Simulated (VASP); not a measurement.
Write the native input for VASP 6.6.1 that does the following.

```
Task                   : single point
Functional             : PBE
Potentials or basis    : VASP PAW PBE potentials, release 64 (K_sv, Sc_sv)
Cutoff                 : 520 eV
k mesh                 : 10 × 10 × 10
Occupations            : gaussian, width 0.1 eV
Spin                   : no spin polarisation
Dipole correction      : no
Further INCAR settings : ALGO = Normal; EDIFF = 1e-06; NBANDS = 17
```

The structure of KSc lies in POSCAR:

```
KSc
1.0
    0.0000000000      3.8477502442      3.8477502442
    3.8477502442      0.0000000000      3.8477502442
    3.8477502442      3.8477502442      0.0000000000
K Sc
1 1
Direct
    0.0000000000      0.0000000000      0.0000000000
    0.5000000000      0.5000000000      0.5000000000
```

The cell comes from a database or a generator and needn't be the stable form of this composition.

The cell isn't the ideal one: B replaced by Sc, lengths x 1.180, strained and moved within the space group.

The input as run:

INCAR

```
SYSTEM = KSc
  PREC = Accurate
  ENCUT = 520
  EDIFF = 1E-6
  ISMEAR = 0
  SIGMA = 0.1
  LREAL = .False.
  LASPH = .True.
  NELM = 100
  ALGO = Normal
  ISIF = 2
  LWAVE = .False.
  LCHARG = .True.
  GGA = PE
  LELF = .True.
  LVHAR = .True.
  NBANDS = 17
```

KPOINTS

```
regular mesh
0
Gamma
  10 10 10
  0 0 0
```

Potentials or basis: VASP PAW PBE potentials, release 64 (K_sv, Sc_sv).

Run with:

```console
$ cat potpaw_PBE.64/K_sv/POTCAR potpaw_PBE.64/Sc_sv/POTCAR > POTCAR
$ mpirun -np 1 vasp_std > vasp.out
```

Results of the run:

```yaml
Pressure: -1.5 GPa
Band_gap_on_the_k_mesh: none (metal or under the smearing width)
```

Run time: 42 s on 1 thread of Intel(R) Xeon(R) Platinum 8559C (Emerald Rapids), with other jobs on the host, peak memory 0.29 GiB.
